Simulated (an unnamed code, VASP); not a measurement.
## Cross-check of GaN between VASP and the unnamed code

One calculation is typed for both programs; each brings its own data sets. How far apart do they land? The cell is taken from a series of runs on this material, whose earlier steps may have relaxed, scaled, displaced or heated it; both programs get it as it stands.

Main program and level: unnamed code; plane waves, with VASP 6.6.1 beside it; PBE.

## 1. The starting structure

It takes space group I-4m2 (No. 119, tetragonal). Conventional cell: a = 3.187 Å, b = 3.187 Å, c = 4.597 Å, α = 90.00°, β = 90.00°, γ = 90.00°. Nearest to Ga lie 4 N at 1.96 Å. Nearest to N lie 4 Ga at 1.96 Å. Farther neighbours and most contacts between anions are not listed.

## 2. VASP: single point, PBE, pair 1

A single point takes one fixed geometry, so differences don't come from the geometry; what else differs is listed under the comparison.

Lines of VASP's logs that name or quote its potential files are left out.

Input file INCAR:

```
SYSTEM = GaN
PREC = Accurate
ENCUT = 520
EDIFF = 1E-06
NELM = 120
ISMEAR = 0
SIGMA = 0.01
LREAL = .FALSE.
ALGO = Normal
GGA = PE
NBANDS = 15
LORBIT = 11
LWAVE = .FALSE.
LCHARG = .FALSE.
ISIF = 2
LASPH = .TRUE.
GGA_COMPAT = .FALSE.
EFERMI = MIDGAP
```

Input file POSCAR:

```
GaN
1.0
    0.0000000000      2.2535006075      2.2985706196
    2.2535006075      0.0000000000      2.2985706196
    2.2535006075      2.2535006075      0.0000000000
Ga N
1 1
Direct
    0.0000000000      0.0000000000      0.0000000000
    0.2500000000      0.2500000000      0.2500000000
```

Input file KPOINTS:

```
Automatic mesh
0
Gamma
9 9 9
0 0 0
```

PAW data sets: Ga_d and N (PBE family, release 64).

Command:

```
$ mpirun -np 1 vasp_std
```

Numbers of over 12 decimals in the logs are rounded to 6 here.

What it wrote:

```text
[banner, memory and clock lines left out]
running    1 mpi-ranks, on    1 nodes
 distrk:  each k-point on    1 cores,    1 groups
 distr:  one band on    1 cores,    1 groups

 POSCAR found type information on POSCAR GaN
 POSCAR found :  2 types and       2 ions
 LDA part: xc-table for (Slater+PW92), standard interpolation
 POSCAR, INCAR and KPOINTS ok, starting setup
 FFT: planning ... GRIDC
 FFT: planning ... GRID_SOFT
 FFT: planning ... GRID
 WAVECAR not read
 entering main loop
       N       E                     dE             d eps       ncg     rms          rms(c)
DAV:   1     0.841389804596E+02    0.84139E+02   -0.95198E+03  2472   0.216E+03
DAV:   2    -0.771923909688E+01   -0.91858E+02   -0.85181E+02  2600   0.338E+02
DAV:   3    -0.140363741364E+02   -0.63171E+01   -0.62871E+01  2502   0.763E+01
DAV:   4    -0.141184733531E+02   -0.82099E-01   -0.82082E-01  2900   0.955E+00
DAV:   5    -0.141195927195E+02   -0.11194E-02   -0.11194E-02  2607   0.982E-01    0.765E+00
DAV:   6    -0.121511019555E+02    0.19685E+01   -0.52160E+00  3389   0.417E+01    0.268E+00
DAV:   7    -0.121577482968E+02   -0.66463E-02   -0.31501E-01  2558   0.708E+00    0.176E+00
DAV:   8    -0.121543125771E+02    0.34357E-02   -0.64100E-02  2509   0.350E+00    0.825E-01
DAV:   9    -0.121497755099E+02    0.45371E-02   -0.15563E-02  3382   0.289E+00    0.212E-01
DAV:  10    -0.121501586643E+02   -0.38315E-03   -0.15393E-03  2548   0.545E-01    0.105E-01
DAV:  11    -0.121500698074E+02    0.88857E-04   -0.27931E-04  3304   0.272E-01    0.689E-03
DAV:  12    -0.121500757879E+02   -0.59805E-05   -0.29007E-05  2586   0.577E-02    0.869E-03
DAV:  13    -0.121500755964E+02    0.19149E-06   -0.94629E-07  2447   0.108E-02
   1 F= -.12150076E+02 E0= -.12150076E+02  d E =0.000000E+00
```

Parts of OUTCAR (step 2):

```text
ion  position               nearest neighbor table
   1  0.000  0.000  0.000-   2 1.96   2 1.96   2 1.96   2 1.96
   2  0.250  0.250  0.250-   1 1.96   1 1.96   1 1.96   1 1.96

  LATTYP: Found a body centered tetragonal cell.
 ALAT       =     3.1869311219
 C/A-ratio  =     1.4424978336

 Subroutine GETGRP returns: Found  8 space group operations
 (whereof  8 operations were pure point group operations)

The static configuration has the point symmetry D_2d.

 Found     75 irreducible k-points:

   k-points           NKPTS =     75   k-points in BZ     NKDIM =     75   number of bands    NBANDS=     15

   dimension x,y,z NGX =    24 NGY =   24 NGZ =   24
   dimension x,y,z NGXF=    48 NGYF=   48 NGZF=   48

   ENCUT  =  520.0 eV  38.22 Ry    6.18 a.u.   5.99  5.99  5.93*2*pi/ulx,y,z

   NELECT =      18.0000    total number of electrons

 k-points in reciprocal lattice and weights: Automatic mesh
   0.00000000  0.00000000  0.00000000       0.001
   0.11111111 -0.00000000  0.00000000       0.011
   0.22222222 -0.00000000  0.00000000       0.011
   0.33333333  0.00000000  0.00000000       0.011
   0.44444444 -0.00000000  0.00000000       0.011
   0.11111111  0.11111111  0.00000000       0.003
   0.22222222  0.11111111  0.00000000       0.011
   0.33333333  0.11111111  0.00000000       0.011
   0.44444444  0.11111111  0.00000000       0.011
[...]
-0.33333333  0.11111111  0.44444444       0.011
  -0.33333333  0.22222222  0.44444444       0.011

 average (electrostatic) potential at core
       1 -63.7397       2 -62.2860

 E-fermi :   5.8816

 k-point     1 :       0.0000    0.0000    0.0000
  band No.  band energies     occupation
    ...
      5      -8.0599      2.00000
      6      -8.0598      2.00000
      7       5.0055      2.00000
      8       5.0998      2.00000
      9       5.0998      2.00000
     10       6.6635      0.00000
     11      15.2302      0.00000
     12      15.2302      0.00000
     13      15.2856      0.00000
     14      22.4078      0.00000
    ...

 k-point     2 :       0.1111   -0.0000    0.0000
  band No.  band energies     occupation
    ...
      5      -8.0618      2.00000
      6      -8.0605      2.00000
      7       3.7746      2.00000
      8       4.9056      2.00000
      9       4.9786      2.00000
     10       7.6681      0.00000
     11      14.6512      0.00000
     12      15.4366      0.00000
     13      15.4498      0.00000
     14      21.9897      0.00000
    ...

 k-point     3 :       0.2222   -0.0000    0.0000
  band No.  band energies     occupation
    ...
      5      -8.0606      2.00000
      6      -8.0532      2.00000
      7       1.7651      2.00000
      8       4.5937      2.00000
      9       4.6936      2.00000
     10       8.8014      0.00000
     11      13.8418      0.00000
     12      15.6523      0.00000
     13      15.7482      0.00000
     14      21.0808      0.00000
    ...

  Total        0.3274614      0.3274614     -0.0410265      0.0000000     -0.0000000     -0.0000000
  in kB       22.4733304     22.4733304     -2.8156081      0.0000000     -0.0000000     -0.0000000
  external PRESSURE =      14.0436842 kB  Pullay stress =       0.0000000 kB

  energy-cutoff  :      520.00
  volume of cell :       23.35
      direct lattice vectors                 reciprocal lattice vectors
     0.000000000  2.253500607  2.298570620    -0.221877020  0.221877020  0.217526490
     2.253500607  0.000000000  2.298570620     0.221877020 -0.221877020  0.217526490
     2.253500607  2.253500607  0.000000000     0.221877020  0.221877020 -0.217526490

 POSITION                                       TOTAL-FORCE (eV/Angst)
 -----------------------------------------------------------------------------------
      0.00000      0.00000      0.00000         0.000000      0.000000      0.000000
      1.12675      1.12675      1.14929        -0.000000     -0.000000     -0.000000
 -----------------------------------------------------------------------------------
    total drift:                                0.000001      0.000001      0.000002

  FREE ENERGIE OF THE ION-ELECTRON SYSTEM (eV)
  ---------------------------------------------------
  free  energy   TOTEN  =       -12.1500755964 eV

  energy  without entropy=      -12.1500755964  energy(sigma->0) =      -12.15007560

 total charge
# of ion       s       p       d       tot
------------------------------------------
    1        0.787   0.874  10.166  11.826
    2        1.225   2.502   0.000   3.728
--------------------------------------------------
tot          2.012   3.376  10.166  15.554

[... 3 further parts left out ...]
```

The run ends at a pressure of 1.40 GPa.

## 3. The unnamed code: single point, PBE, pair 1

The unnamed code runs on its default PAW (the set named soft_2) files.

The same cell, functional and mesh now go to the unnamed code, which takes its cutoff from its data sets.

Input file input.yaml:

```yaml
crystal:
  lattice:
    - [0.0, 2.2535006075, 2.2985706196]
    - [2.2535006075, 0.0, 2.2985706196]
    - [2.2535006075, 2.2535006075, 0.0]
  atoms:
    - { symbol: Ga, position: [0.0, 0.0, 0.0] }
    - { symbol: "N", position: [0.25, 0.25, 0.25] }
kpoints:
  mp_grid: { grid: [9, 9, 9] }
scf:
  occupations: { method: fixed }
hamiltonian:
  xc: pbe
  pseudopotentials: { kind: paw }
output:
  optics:
    e_range: [0, 14]
    de: 0.05
    sigma: 0.1
    nscf_kmesh: { grid: [10, 10, 10] }
    bands: { spectra_wanted_up_to: 14 }
```

Command:

```
$ dft run input.yaml --threads 4 --pin off --max-ram 8192MiB --backend cpu --events-out ev --progress --plain --runs-dir out
```

What it wrote:

```text
Engine: dft, x86_64-unknown-linux-gnu
Pseudopotentials: kind: paw
Pseudopotential: Ga, paw, valence charge 13, recommended cutoff 420 eV (normal), Ga.paw
Pseudopotential: N, paw, valence charge 5, recommended cutoff 420 eV (normal), N.paw
Functional definition: PBE
  parameter kappa = 0.804
  parameter beta = 0.066725
  exchange = pbe_x(kappa = kappa, mu = beta*pi^2/3)
  correlation = pbe_c(beta = beta)
Crystal: 2 atoms, lattice volume = 23.346 Å³
Basis set: ecut = 420 eV, 459 PW (Γ)
Bands: 13, of which v1, the nominal top of the filled ones, is band 9 counted from 1 (8 counted from 0)
Symmetry: 8 space group operations
Space group: I-4m2 (ITA 119), of the structure as read, at distance tolerance 2.9e-5 Å
k-points: 75 of 729 (time reversal used)
Non-local potential: Ga, projectors of the file, l = 0: 2, l = 1: 2, l = 2: 3, l = 3: 1
Non-local potential: N, projectors of the file, l = 0: 2, l = 1: 2, l = 2: 1
PAW form: soft (Blöchl's): semilocal exchange-correlation on the pseudo side does not see the compensation charge
PAW one-centre angular grid: Ga, 590 points (default); XC on 64 Gauss nodes
PAW one-centre angular grid: N, 110 points (default); XC on 64 Gauss nodes
Initial density: superposition of atomic densities (neutral atoms: chi_scale 0, normalization atom), corrected by the library's trained network
Initial wavefunctions: pseudopotential atomic-orbital guess
Functional: x = pbe(κ = 0.804, μ = 0.219515), c = pbe(β = 0.066725)
SCF iter   1: F=—  HF=-4167.904346 eV  |F-HF|=—  |Δ(HF+E_count)|=         —  Δρ=6.43e-4  dr2=4.08e-5  ethr=1.77e-3  ⟨swp⟩=4.2  Hψ=4438  notcnv=0  defer=109
preconditioner: auto → none  [insulator: Δε(μ)=1.554 eV  Ē_g=18.599 eV  n_scr=8 (ndim 8)  ℏωp=32.6 eV  f_vac=0.001  ε∞_Penn≈4.1]
SCF iter   2: F=—  HF=-4167.904628 eV  |F-HF|=—  |Δ(HF+E_count)|=   2.82e-4  Δρ=3.45e-4  dr2=8.70e-6  ethr=2.26e-7  ⟨swp⟩=2.7  Hψ=2442  notcnv=0  defer=148
SCF iter   3: F=—  HF=-4167.904665 eV  |F-HF|=—  |Δ(HF+E_count)|=   3.70e-5  Δρ=1.53e-4  dr2=1.98e-6  ethr=4.83e-8  ⟨swp⟩=2.0  Hψ=1585  notcnv=0  defer=34
SCF iter   4: F=—  HF=-4167.904674 eV  |F-HF|=—  |Δ(HF+E_count)|=   9.35e-6  Δρ=5.36e-5  dr2=5.23e-7  ethr=1.10e-8  ⟨swp⟩=2.0  Hψ=1650  notcnv=0
SCF iter   5: F=—  HF=-4167.904674 eV  |F-HF|=—  |Δ(HF+E_count)|=   9.67e-8  Δρ=1.08e-5  dr2=2.14e-8  ethr=2.90e-9  ⟨swp⟩=2.1  Hψ=1280  notcnv=0
SCF iter   6: F=—  HF=-4167.904674 eV  |F-HF|=—  |Δ(HF+E_count)|=  6.37e-11  Δρ=6.00e-6  dr2=4.00e-9  ethr=1.19e-10  ⟨swp⟩=2.0  Hψ=1650  notcnv=0
SCF iter   7: F=—  HF=-4167.904674 eV  |F-HF|=—  |Δ(HF+E_count)|=   1.41e-9  Δρ=1.01e-6  dr2=9.36e-11  ethr=2.22e-11  ⟨swp⟩=2.2  Hψ=1545  notcnv=0
SCF iter   8: F=-4167.904674 eV  HF=-4167.904674 eV  |F-HF|=9.09e-13  |Δ(HF+E_count)|=  4.37e-11  Δρ=6.05e-8  dr2=3.78e-13  ethr=1.00e-12  ⟨swp⟩=3.8  Hψ=3979  notcnv=0
SCF 1 converged in 8 iterations: F = -4167.904674 eV  dr2 = 3.78e-13
  greatest PAW one-centre occupation: 0.995 electrons in one spin orbital (limit 2), on the Ga atom at site 0 (counted from 0), in its partial waves of l = 2
NSCF: frozen V_eff on 102 k-points
NSCF: frozen V_eff on 1 k-points
[...]
output.optics: what the bands over the 19 summed would add to eps1, eps2 and the energy-loss function is held between a lower and an upper bound (6 Lanczos steps). eps1, eps2 and their loss function (loss_summed_bands) are given on every row as the summed bands alone make them. Along an axis, on a row where the two bounds hold the loss function to about 1 % of the greater of itself and 0.5 % of |1/eps|, its cell (loss_completed) is given, with the completed eps1 and eps2 that it is formed of (a cell that is left empty reads nan in the table and null in the record). The two bounds hold it so along every axis on all 281 rows up to 14.000 eV. [rest of the remark cut]
SCF converged after 8 iterations
Free energy (F): -4167.904674 eV
Harris-Foulkes:  -4167.904674 eV  (|F-HF|=9.09e-13)
Internal energy: -4167.904674 eV  (E = F + TS)
E sigma→0 (E₀):  -4167.904674 eV
Fermi energy:    9.383498 eV
--- Per-component energies (eV) ---
  E_band       = -10.428699
  E_kinetic    = 246.307101
  E_local      = -1965.315848  (includes V_loc(G=0)·N_el)
  E_nonlocal   = 474.253771
  E_hartree    = 902.726419
  E_xc         = -128.517247
  E_vxc        = -133.760362  (∫ρ·V_xc dr)
  E_paw        = -2120.304520  (= ΣΔE_a)
  E_vpaw       = -437.366257  (= ΣTr[D̂ρ^β])
  E_aug_tail   = 0.000063  (compensation charges beyond the density's cutoff)
  E_ewald      = -1577.054413
  E_smearing   = -0.000000  (= −TS)
  E_closure    = 0.000000  (closes the sum)
  Σ components = -4167.904674   (vs F -4167.904674, Δ=0.00e0)
--- Band table (eV; the first three rows and the last of 75) ---
  k-point 0: bands = [... 5 lower, -3.8220, 9.2898, 9.3835, 9.3835, 10.9408, 19.5234, 19.5234, 19.5773]
  k-point 1: bands = [... 5 lower, -3.8229, 8.0567, 9.1894, 9.2623, 11.9470, 18.9421, 19.7289, 19.7409]
  k-point 2: bands = [... 5 lower, -3.8148, 6.0467, 8.8774, 8.9772, 13.0815, 18.1288, 19.9393, 20.0367]
  k-point 74: bands = [... 5 lower, -2.1273, 3.2505, 6.2811, 6.9267, 13.2726, 16.4359, 20.6517, 22.8676]
```

Wall time 19 s (4 threads of Intel Xeon at 2.50GHz (Skylake/Cascade Lake), shared host); peak memory 0.6 GiB.

## 4. Side by side

Known differences besides the potentials themselves: fixed occupations in the unnamed code, narrow Gaussian smearing in VASP; the cutoff is 420 eV in the unnamed code and 520 eV in VASP. Total energies have different zeros and are not compared.

Both answers:

```tsv
quantity	unnamed code	VASP	difference
gap on the k mesh (eV)	1.557	1.564	-0.006
```

A gap on the mesh is an upper bound, since the band edges may lie between its points.

## 5. VASP: single point, PBE, pair 2

With cell and atoms fixed, the geometry can't cause a difference; cores, projectors, grids and the points listed under the comparison can. The cell compared in this pair holds 23.57 Å³, against 23.35 Å³ for the pair before.

INCAR is that of step 2.

Input file POSCAR:

```
GaN
1.0
    0.0000000000      2.2535006075      2.3211056257
    2.2535006075      0.0000000000      2.3211056257
    2.2535006075      2.2535006075      0.0000000000
Ga N
1 1
Direct
    0.0000000000      0.0000000000      0.0000000000
    0.2500000000      0.2500000000      0.2500000000
```

KPOINTS is that of step 2.

Command:

```
$ mpirun -np 1 vasp_std
```

What it wrote:

```text
[... set-up lines as in an earlier step ...]
 entering main loop
       N       E                     dE             d eps       ncg     rms          rms(c)
DAV:   1     0.825033269739E+02    0.82503E+02   -0.95922E+03  2506   0.212E+03
DAV:   2    -0.804254666546E+01   -0.90546E+02   -0.84229E+02  2621   0.337E+02
DAV:   3    -0.140256799272E+02   -0.59831E+01   -0.59534E+01  2544   0.748E+01
DAV:   4    -0.141015735818E+02   -0.75894E-01   -0.75881E-01  2858   0.913E+00
[...]
DAV:  11    -0.121478972594E+02    0.87479E-04   -0.27078E-04  3375   0.274E-01    0.640E-03
DAV:  12    -0.121479031997E+02   -0.59403E-05   -0.28816E-05  2572   0.560E-02    0.772E-03
DAV:  13    -0.121479030403E+02    0.15941E-06   -0.86085E-07  2275   0.984E-03
   1 F= -.12147903E+02 E0= -.12147903E+02  d E =0.000000E+00
```

Parts of OUTCAR (step 5):

```text
  Total        0.1446998      0.1446998     -0.4253009      0.0000000      0.0000000      0.0000000
  in kB        9.8341835      9.8341835    -28.9045756      0.0000000      0.0000000      0.0000000
  external PRESSURE =      -3.0787362 kB  Pullay stress =       0.0000000 kB

 POSITION                                       TOTAL-FORCE (eV/Angst)
 -----------------------------------------------------------------------------------
      0.00000      0.00000      0.00000         0.000000      0.000000      0.000000
      1.12675      1.12675      1.16055        -0.000000     -0.000000     -0.000000
 -----------------------------------------------------------------------------------
    total drift:                                0.000001      0.000001      0.000002

  FREE ENERGIE OF THE ION-ELECTRON SYSTEM (eV)
  ---------------------------------------------------
  free  energy   TOTEN  =       -12.1479030403 eV

  energy  without entropy=      -12.1479030403  energy(sigma->0) =      -12.14790304

[... 1 part as in an earlier step ...]

[... 2 further parts left out ...]
[key lines of the parts left out:]
E-fermi :   5.7541
```

The run ends at a pressure of -0.31 GPa.

## 6. The unnamed code: single point, PBE, pair 2

The same cell, functional and mesh now go to the unnamed code, which takes its cutoff from its data sets.

The cell is taken from a series of runs on this material, whose earlier steps may have relaxed, scaled, displaced or heated it; both programs get it as it stands.

Changes to input.yaml since step 3:

```diff
@@ -2,4 +2,4 @@
   lattice:
-    - [0.0, 2.2535006075, 2.2985706196]
-    - [2.2535006075, 0.0, 2.2985706196]
+    - [0.0, 2.2535006075, 2.3211056257]
+    - [2.2535006075, 0.0, 2.3211056257]
     - [2.2535006075, 2.2535006075, 0.0]
```

Command:

```
$ dft run input.yaml --threads 4 --pin off --max-ram 8192MiB --backend cpu --events-out ev --progress --plain --runs-dir out
```

What it wrote:

```text
[...]
Crystal: 2 atoms, lattice volume = 23.574 Å³
Basis set: ecut = 420 eV, 475 PW (Γ)
Bands: 13, of which v1, the nominal top of the filled ones, is band 9 counted from 1 (8 counted from 0)
[... 1 set-up line as in the run before ...]
[...]
k-points: 75 of 729 (time reversal used)
[...]
Fermi energy:    9.255083 eV
[...]
--- Band table (eV; the first three rows and the last of 75) ---
  k-point 0: bands = [... 5 lower, -3.9700, 9.1123, 9.2551, 9.2551, 10.7321, 19.3119, 19.3119, 19.3923]
  k-point 1: bands = [... 5 lower, -3.9701, 7.9069, 9.0290, 9.1380, 11.7474, 18.7279, 19.5217, 19.5460]
  k-point 2: bands = [... 5 lower, -3.9551, 5.9144, 8.7133, 8.8630, 12.8773, 17.9117, 19.7209, 19.8536]
  k-point 74: bands = [... 5 lower, -2.3023, 3.0813, 6.2140, 6.8627, 13.1691, 16.3121, 20.3698, 22.6584]
[key lines of the parts left out:]
SCF converged after 8 iterations
Free energy (F): -4167.902275 eV
```

Elapsed: 18 s, on 4 threads of Intel Xeon at 2.50GHz (Skylake/Cascade Lake), shared host; peak memory 0.6 GiB.

## 7. Comparison

Compared:

```tsv
quantity	unnamed code	VASP	difference
gap on the k mesh (eV)	1.477	1.483	-0.006
```

A gap on the mesh is an upper bound, since the band edges may lie between its points.

## 8. Outcome

```
difference in gap on the k mesh (single point, PBE, pair 1) : -0.0064 eV
difference in gap on the k mesh (single point, PBE, pair 2) : -0.0058 eV
```

The difference in gap on the k mesh is -0.0064 eV (single point, PBE, pair 1), within the 0.08 eV picked in this series as the mark of a large difference. How closely two codes agree says nothing of how well the functional describes the real material.

[Lines on the potential files, build, host, timing and source positions are cut from VASP's logs without a mark.]

[Logs are printed without paths, hosts, clocks, repeated set-up lines and the standing remarks that a program may print on its own settings, such as how far it seeks lower states.]

[Hosts, paths, dates, database ids (printed as entryN), source tags and the programs' standing remarks are cut or masked in the printed files.]

[VASP runs that did not converge can be left out without a line of their own.]
